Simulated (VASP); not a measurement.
# A VASP study of GaSe (PBEsol): structure first, properties next

What structure does GaSe take at this level, and what are its properties? The steps: full relaxation (PBEsol), second relaxation, single point with fields (PBEsol), bands along the symmetry lines (PBEsol), total and projected DOS (PBEsol), optical spectrum (PBEsol), independent-particle dielectric function (PBEsol) and ionic relaxation at fixed cell (PBEsol), changed input. The start is a computed cell from the Materials Project.

Program: VASP 6.6.1. Level of theory: PBEsol; plane waves and PAW (Ga_d, Se). Results are calculated unless marked as measured.

## 1. The starting structure

Before any relaxation, the start is as follows. It takes space group R3m (No. 160, trigonal). Conventional cell: a = 3.774 Å, b = 3.774 Å, c = 26.114 Å, α = 90.00°, β = 90.00°, γ = 120.00°. Ga has 1 Ga at 2.44 Å and 3 Se at 2.47 Å nearest. Nearest to Ga lie 1 Ga at 2.44 Å and 3 Se at 2.47 Å. Nearest to Se lie 3 Ga at 2.47 Å. Nearest to Se lie 3 Ga at 2.47 Å. Farther neighbours and most contacts between anions are not listed.

Coordinates:

```cif
data_structure
_symmetry_space_group_name_H-M 'R3m:H'
_symmetry_Int_Tables_number 160
_cell_length_a 3.7742
_cell_length_b 3.7742
_cell_length_c 26.1141
_cell_angle_alpha 90.000
_cell_angle_beta 90.000
_cell_angle_gamma 120.000
_cell_volume 322.14
loop_
_atom_site_label
_atom_site_type_symbol
_atom_site_symmetry_multiplicity
_atom_site_Wyckoff_symbol
_atom_site_fract_x
_atom_site_fract_y
_atom_site_fract_z
_atom_site_occupancy
Ga1 Ga 3 a 0.66667 0.33333 0.28652 1
Ga2 Ga 3 a 0.00000 0.00000 0.04646 1
Se1 Se 3 a 0.00000 0.00000 0.24233 1
Se2 Se 3 a 0.33333 0.66667 0.09069 1
```

## 2. Full relaxation (PBEsol)

Properties are meant for the cell that this level of theory prefers, so cell and atoms are relaxed first (ISIF = 3) until forces and stress are small; EDIFFG sets the threshold. PBEsol restores the gradient expansion of exchange and is tuned for the cells of solids.

The input, INCAR:

```
SYSTEM = GaSe
PREC = Accurate
ENCUT = 400
EDIFF = 1E-06
NELM = 100
ISMEAR = 0
SIGMA = 0.05
LREAL = .FALSE.
ALGO = Normal
GGA = PS
NBANDS = 25
LORBIT = 11
LWAVE = .FALSE.
LCHARG = .FALSE.
KPAR = 4
IBRION = 2
NSW = 60
ISIF = 3
EDIFFG = -0.01
```

The input, POSCAR:

```
GaSe
1.0
   -3.7741805304      0.0000000000      0.0000000000
    1.8870902652     -3.2685362178      0.0000000000
    1.8870902652      1.0895120726      8.7046986292
Ga Se
2 2
Direct
    0.9063731200      0.9531865600      0.8595596800
    0.0929209600      0.0464604800      0.1393814400
    0.4846552600      0.2423276300      0.7269828900
    0.8480506600      0.4240253300      0.2720759900
```

The input, KPOINTS:

```
Automatic mesh
0
Gamma
6 6 6
0 0 0
```

Potentials, in the order of the species: Ga_d and Se (PBE family, release 64).

Run with:

```sh
> mpirun -np 4 vasp_std
```

Log:

```text
[banner, memory and clock lines left out]
running    4 mpi-ranks, on    1 nodes
 distrk:  each k-point on    1 cores,    4 groups
 distr:  one band on    1 cores,    1 groups

 POSCAR found type information on POSCAR GaSe
 POSCAR found :  2 types and       4 ions
|                                                                             |
|               ----> ADVICE to this user running VASP <----                  |
|                                                                             |
|     You enforced a specific xc type in the INCAR file but a different       |
|     [... a line on the potential file left out ...]
|     I HOPE YOU KNOW WHAT YOU ARE DOING!                                     |
|                                                                             |

 LDA part: xc-table for (Slater+PW92), standard interpolation
 POSCAR, INCAR and KPOINTS ok, starting setup
 FFT: planning ... GRIDC
 FFT: planning ... GRID_SOFT
 FFT: planning ... GRID
 WAVECAR not read
 entering main loop
       N       E                     dE             d eps       ncg     rms          rms(c)
DAV:   1     0.248081050077E+03    0.24808E+03   -0.15935E+04  1600   0.174E+03
DAV:   2     0.135262584432E+02   -0.23455E+03   -0.22902E+03  1784   0.394E+02
DAV:   3    -0.159550690103E+02   -0.29481E+02   -0.29024E+02  2093   0.123E+02
DAV:   4    -0.168907256977E+02   -0.93566E+00   -0.93385E+00  1796   0.237E+01
DAV:   5    -0.169120802970E+02   -0.21355E-01   -0.21342E-01  2096   0.322E+00    0.517E+00
DAV:   6    -0.166520154115E+02    0.26006E+00   -0.43314E-01  2335   0.132E+01    0.312E+00
DAV:   7    -0.165927079700E+02    0.59307E-01   -0.24565E-01  1928   0.366E+00    0.632E-01
DAV:   8    -0.165935616862E+02   -0.85372E-03   -0.33777E-02  1704   0.213E+00    0.281E-01
DAV:   9    -0.165941728211E+02   -0.61113E-03   -0.34938E-03  1992   0.684E-01    0.807E-02
DAV:  10    -0.165942441392E+02   -0.71318E-04   -0.67503E-04  1872   0.283E-01    0.333E-02
DAV:  11    -0.165943375588E+02   -0.93420E-04   -0.16716E-04  1750   0.254E-01    0.185E-02
DAV:  12    -0.165943559490E+02   -0.18390E-04   -0.35403E-05  1872   0.191E-01    0.131E-02
DAV:  13    -0.165943615273E+02   -0.55783E-05   -0.14178E-05  1855   0.452E-02    0.547E-03
DAV:  14    -0.165943628432E+02   -0.13159E-05   -0.37482E-06  1790   0.397E-02    0.138E-03
DAV:  15    -0.165943629653E+02   -0.12208E-06   -0.57990E-07  1064   0.321E-02
   1 F= -.16594363E+02 E0= -.16594363E+02  d E =-.165944E+02
 curvature:   0.00 expect dE= 0.000E+00 dE for cont linesearch  0.000E+00
 trial: gam= 0.00000 g(F)=  0.910E-03 g(S)=  0.715E-02 ort = 0.000E+00 (trialstep = 0.100E+01)
 search vector abs. value=  0.806E-02
 bond charge predicted
       N       E                     dE             d eps       ncg     rms          rms(c)
DAV:   1    -0.166700150386E+02   -0.75652E-01   -0.11730E+00  2029   0.159E+01    0.160E+00
DAV:   2    -0.166144158879E+02    0.55599E-01   -0.16582E-01  2036   0.776E+00    0.730E-01
DAV:   3    -0.165997958344E+02    0.14620E-01   -0.29935E-02  2283   0.236E+00    0.177E-01
DAV:   4    -0.165987558794E+02    0.10400E-02   -0.59218E-03  1879   0.711E-01    0.900E-02
DAV:   5    -0.165986256732E+02    0.13021E-03   -0.38535E-04  2190   0.275E-01    0.397E-02
DAV:   6    -0.165985660036E+02    0.59670E-04   -0.25676E-04  2054   0.253E-01    0.110E-02
DAV:   7    -0.165985653795E+02    0.62406E-06   -0.29048E-05  2068   0.131E-01    0.333E-03
DAV:   8    -0.165985661487E+02   -0.76918E-06   -0.87917E-06  1502   0.440E-02
   2 F= -.16598566E+02 E0= -.16598566E+02  d E =-.420318E-02
[... from here on, the cycles between the ionic steps are left out ...]
   3 F= -.16598560E+02 E0= -.16598560E+02  d E =-.419672E-02
   4 F= -.16599883E+02 E0= -.16599883E+02  d E =-.132347E-02
   5 F= -.16599956E+02 E0= -.16599956E+02  d E =-.139617E-02
   6 F= -.16600435E+02 E0= -.16600435E+02  d E =-.478794E-03
   7 F= -.16600490E+02 E0= -.16600490E+02  d E =-.534601E-03
   8 F= -.16601090E+02 E0= -.16601090E+02  d E =-.599750E-03
   9 F= -.16602795E+02 E0= -.16602795E+02  d E =-.230463E-02
  10 F= -.16605687E+02 E0= -.16605687E+02  d E =-.519653E-02
  11 F= -.16609103E+02 E0= -.16609103E+02  d E =-.861265E-02
  12 F= -.16600357E+02 E0= -.16600357E+02  d E =0.133728E-03
  13 F= -.16608538E+02 E0= -.16608538E+02  d E =-.804710E-02
  14 F= -.16608763E+02 E0= -.16608763E+02  d E =-.225197E-03
  15 F= -.16609400E+02 E0= -.16609400E+02  d E =-.862898E-03
  16 F= -.16610505E+02 E0= -.16610505E+02  d E =-.196725E-02
  17 F= -.16611990E+02 E0= -.16611990E+02  d E =-.345273E-02
  18 F= -.16611666E+02 E0= -.16611666E+02  d E =-.312803E-02
  19 F= -.16612386E+02 E0= -.16612386E+02  d E =-.384837E-02
  20 F= -.16613265E+02 E0= -.16613265E+02  d E =-.879151E-03
  21 F= -.16615117E+02 E0= -.16615117E+02  d E =-.273110E-02
  22 F= -.16615172E+02 E0= -.16615172E+02  d E =-.278563E-02
  23 F= -.16615766E+02 E0= -.16615766E+02  d E =-.338039E-02
  24 F= -.16615855E+02 E0= -.16615855E+02  d E =-.882127E-04
  25 F= -.16615860E+02 E0= -.16615860E+02  d E =-.936749E-04
 curvature:  -0.35 expect dE=-0.126E-04 dE for cont linesearch -0.134E-07
 trial: gam= 0.13268 g(F)=  0.911E-05 g(S)=  0.273E-04 ort = 0.329E-05 (trialstep = 0.556E+00)
 search vector abs. value=  0.423E-04
 bond charge predicted
       N       E                     dE             d eps       ncg     rms          rms(c)
DAV:   1    -0.166159145313E+02   -0.54230E-04   -0.17018E-03  2005   0.407E-01    0.413E-02
DAV:   2    -0.166158860239E+02    0.28507E-04   -0.13720E-04  2008   0.171E-01    0.195E-02
DAV:   3    -0.166158764336E+02    0.95902E-05   -0.21341E-05  2581   0.494E-02    0.717E-03
DAV:   4    -0.166158755454E+02    0.88830E-06   -0.36823E-06  1544   0.155E-02
  26 F= -.16615876E+02 E0= -.16615876E+02  d E =-.155557E-04
 trial-energy change:   -0.000016  1 .order   -0.000015   -0.000021   -0.000009
 step:   0.9689(harm=  0.9689)  dis= 0.00046  next Energy=   -16.615878 (dE=-0.179E-04)
 reached required accuracy - stopping structural energy minimisation
```

It took 4.7 min on 4 MPI ranks of Intel Xeon Platinum 8259CL at 2.50GHz (Skylake/Cascade Lake), shared host; peak memory 0.95 GiB; 15 min of CPU time.

The logs omit lines about the potential files and the build; timing stands in the text.

OUTCAR, selected parts (step 2):

```text
ion  position               nearest neighbor table
   1  0.906  0.953  0.860-   2 2.44   3 2.47   3 2.47   3 2.47
   2  0.093  0.046  0.139-   1 2.44   4 2.47   4 2.47   4 2.47
   3  0.485  0.242  0.727-   1 2.47   1 2.47   1 2.47
   4  0.848  0.424  0.272-   2 2.47   2 2.47   2 2.47

  LATTYP: Found a trigonal (rhomboedric) cell.
 ALAT       =     8.9732895000
 COS(alpha) =     0.9115471185

 Subroutine GETGRP returns: Found  6 space group operations
 (whereof  6 operations were pure point group operations)

The static configuration has the point symmetry C_3v.

 Found     32 irreducible k-points:

   k-points           NKPTS =     32   k-points in BZ     NKDIM =     32   number of bands    NBANDS=     25

   dimension x,y,z NGX =    28 NGY =   28 NGZ =   60
   dimension x,y,z NGXF=    56 NGYF=   56 NGZF=  120

   ENCUT  =  400.0 eV  29.40 Ry    5.42 a.u.   6.15  6.15 14.63*2*pi/ulx,y,z

   NELECT =      38.0000    total number of electrons

 k-points in reciprocal lattice and weights: Automatic mesh
   0.00000000  0.00000000  0.00000000       0.005
   0.16666667  0.00000000  0.00000000       0.028
   0.33333333 -0.00000000  0.00000000       0.028
   0.50000000  0.00000000 -0.00000000       0.014
   0.00000000  0.16666667 -0.00000000       0.028
   0.16666667  0.16666667 -0.00000000       0.056
   0.33333333  0.16666667 -0.00000000       0.056
   0.00000000  0.33333333  0.00000000       0.028
   0.16666667  0.33333333 -0.00000000       0.056
[...]
0.16666667  0.16666667  0.33333333       0.028
   0.00000000  0.00000000  0.50000000       0.005

 average (electrostatic) potential at core
       1 -66.9573       2 -66.9587       3 -54.9924       4 -54.9953

 E-fermi :   3.5014

 k-point     1 :       0.0000    0.0000    0.0000
  band No.  band energies     occupation
    ...
     15       1.6514      2.00000
     16       1.9568      2.00000
     17       1.9568      2.00000
     18       1.9923      2.00000
     19       1.9923      2.00000
     20       5.0985      0.00000
     21       5.4631      0.00000
     22       7.2737      0.00000
     23       7.2737      0.00000
     24       8.6013      0.00000
    ...

 k-point     2 :       0.1667    0.0000    0.0000
  band No.  band energies     occupation
    ...
     15       0.1288      2.00000
     16       0.9594      2.00000
     17       1.4617      2.00000
     18       1.6812      2.00000
     19       2.2259      2.00000
     20       5.6465      0.00000
     21       5.8687      0.00000
     22       7.2717      0.00000
     23       7.6946      0.00000
     24       8.1454      0.00000
    ...

 k-point     3 :       0.3333   -0.0000    0.0000
  band No.  band energies     occupation
    ...
     15      -1.0550      2.00000
     16       0.5496      2.00000
     17       0.7521      2.00000
     18       1.1259      2.00000
     19       2.0402      2.00000
     20       4.7668      0.00000
     21       5.1446      0.00000
     22       7.1533      0.00000
     23       7.4323      0.00000
     24       7.7983      0.00000
    ...

  Total       -0.0032445     -0.0032445      0.0320178     -0.0000000      0.0000000      0.0000000
  in kB       -0.0529508     -0.0529508      0.5225349     -0.0000000      0.0000000      0.0000000
  external PRESSURE =       0.1388777 kB  Pullay stress =       0.0000000 kB

  energy-cutoff  :      400.00
  volume of cell :       98.17
      direct lattice vectors                 reciprocal lattice vectors
    -3.749896707  0.000000000 -0.000000000    -0.266674012 -0.153964313  0.082697314
     1.874948354 -3.247505810  0.000000000    -0.000000000 -0.307928625  0.041348657
     1.874948354  1.082501937  8.061527431    -0.000000000  0.000000000  0.124045971

 POSITION                                       TOTAL-FORCE (eV/Angst)
 -----------------------------------------------------------------------------------
      0.00000     -2.16500      6.84220        -0.000000      0.000000      0.004575
      0.00000      0.00000      1.21101         0.000000     -0.000000     -0.007082
      0.00000      0.00000      5.67071        -0.000000      0.000000      0.005604
     -1.87495     -1.08250      2.38301        -0.000000     -0.000000     -0.003097
 -----------------------------------------------------------------------------------
    total drift:                                0.000012      0.000006      0.000291

  FREE ENERGIE OF THE ION-ELECTRON SYSTEM (eV)
  ---------------------------------------------------
  free  energy   TOTEN  =       -16.6158755454 eV

  energy  without entropy=      -16.6158755454  energy(sigma->0) =      -16.61587555

 reached required accuracy - stopping structural energy minimisation

 total charge
# of ion       s       p       d       tot
------------------------------------------
    1        0.897   0.753   9.995  11.646
    2        0.897   0.753   9.995  11.645
    3        1.470   2.348   0.031   3.850
    4        1.471   2.348   0.031   3.850
--------------------------------------------------
tot          4.735   6.202  20.053  30.990

[... 3 further parts left out ...]
```

The gap is read on the k-mesh alone, so it is an upper bound where the band edges lie off the mesh. The bonds form layers, held to each other by dispersion, which PBEsol lacks, so the spacing between them is unreliable. The PAW data sets were made with PBE, which is usual practice but a small mismatch for other functionals. After so large a change of volume the plane waves of the start cell no longer fit, so the final stress carries a basis-set error. The run keeps the 6 symmetry operations of its start, so it cannot find a distortion of lower symmetry.

The steps of the relaxation (22 of 26):

```tsv
step	energy less that of the first step (eV)	largest force (eV/Å)	pressure (GPa)	volume (Å³)
1	0.0000	0.0753	-0.62	107.38
2	-0.0042	0.1279	0.17	105.78
3	-0.0042	0.1273	0.07	105.80
5	-0.0056	0.0770	-0.08	105.72
6	-0.0061	0.0346	-0.03	105.48
7	-0.0061	0.0221	-0.01	105.38
8	-0.0067	0.0272	-0.02	105.21
9	-0.0084	0.0477	-0.01	104.72
11	-0.0147	0.1670	0.11	101.72
12	-0.0060	0.3004	0.54	97.64
13	-0.0142	0.2035	0.25	101.00
14	-0.0144	0.1997	0.24	100.96
15	-0.0150	0.1889	0.19	100.82
16	-0.0161	0.1674	0.11	100.55
18	-0.0173	0.0370	-0.44	98.92
19	-0.0180	0.0868	-0.26	99.53
20	-0.0189	0.0767	-0.18	99.33
21	-0.0208	0.0469	-0.08	98.73
22	-0.0208	0.0576	0.18	97.55
24	-0.0215	0.0187	-0.02	98.18
25	-0.0215	0.0109	-0.03	98.20
26	-0.0215	0.0071	0.01	98.17
```

```tsv
conventional cell, symmetrised	before	after	change
a (Å)	3.774	3.750	-0.6 %
b (Å)	3.774	3.750	-0.6 %
c (Å)	26.114	24.185	-7.4 %
volume (Å³/atom)	26.85	24.54	-8.6 %
```

The atoms that moved most (Å, as changes of fractional coordinates times the final cell):

```tsv
atom	dx	dy	dz	length
Se3	0.000	0.000	-0.190	0.190
Se4	0.000	0.000	0.190	0.190
Ga2	0.000	0.000	0.087	0.087
Ga1	0.000	0.000	-0.087	0.087
```

The relaxed structure:

```
Ga Se
1.0
    -3.74990    0.00000    0.00000
     1.87495   -3.24751    0.00000
     1.87495    1.08250    8.06153
Ga Se
2 2
Direct
  0.89917 0.94958 0.84875
  0.10015 0.05007 0.15022
  0.46895 0.23448 0.70343
  0.86374 0.43187 0.29560
```

This step gave:

- electrons: 38
- bands: 25
- irreducible k points: 32
- symmetry operations: 6
- free energy (TOTEN): -16.62 eV
- Fermi energy: 3.501 eV
- pressure: 0.01389 GPa
- metallic: no
- valence top at k: 0, 0, 0.5
- conduction bottom at k: 0, 0, 0.5
- least direct gap at k: 0, 0, 0.5
- SCF cycles over all ionic steps: 187
- gap on the k-mesh: 0.9161 eV
- least direct gap on the k-mesh: 0.9161 eV

It ends with a largest force of 0.007 eV/Å and a pressure of 0.01 GPa.

(Part 1 of 4 ends here.)

[Lines on the potential files, build, host, timing and source positions are cut from VASP's logs without a mark.]

[Logs are printed without paths, hosts, clocks, repeated set-up lines and the standing remarks that a program may print on its own settings, such as how far it seeks lower states.]

[Hosts, paths, dates, database ids (printed as entryN), source tags and the programs' standing remarks are cut or masked in the printed files.]

[A measured line is paired with the nearest computed mode of its activity, which favours agreement.]

[In band tables of VASP the shares of atoms and orbitals are scaled to a sum of 1 inside the atoms' spheres.]
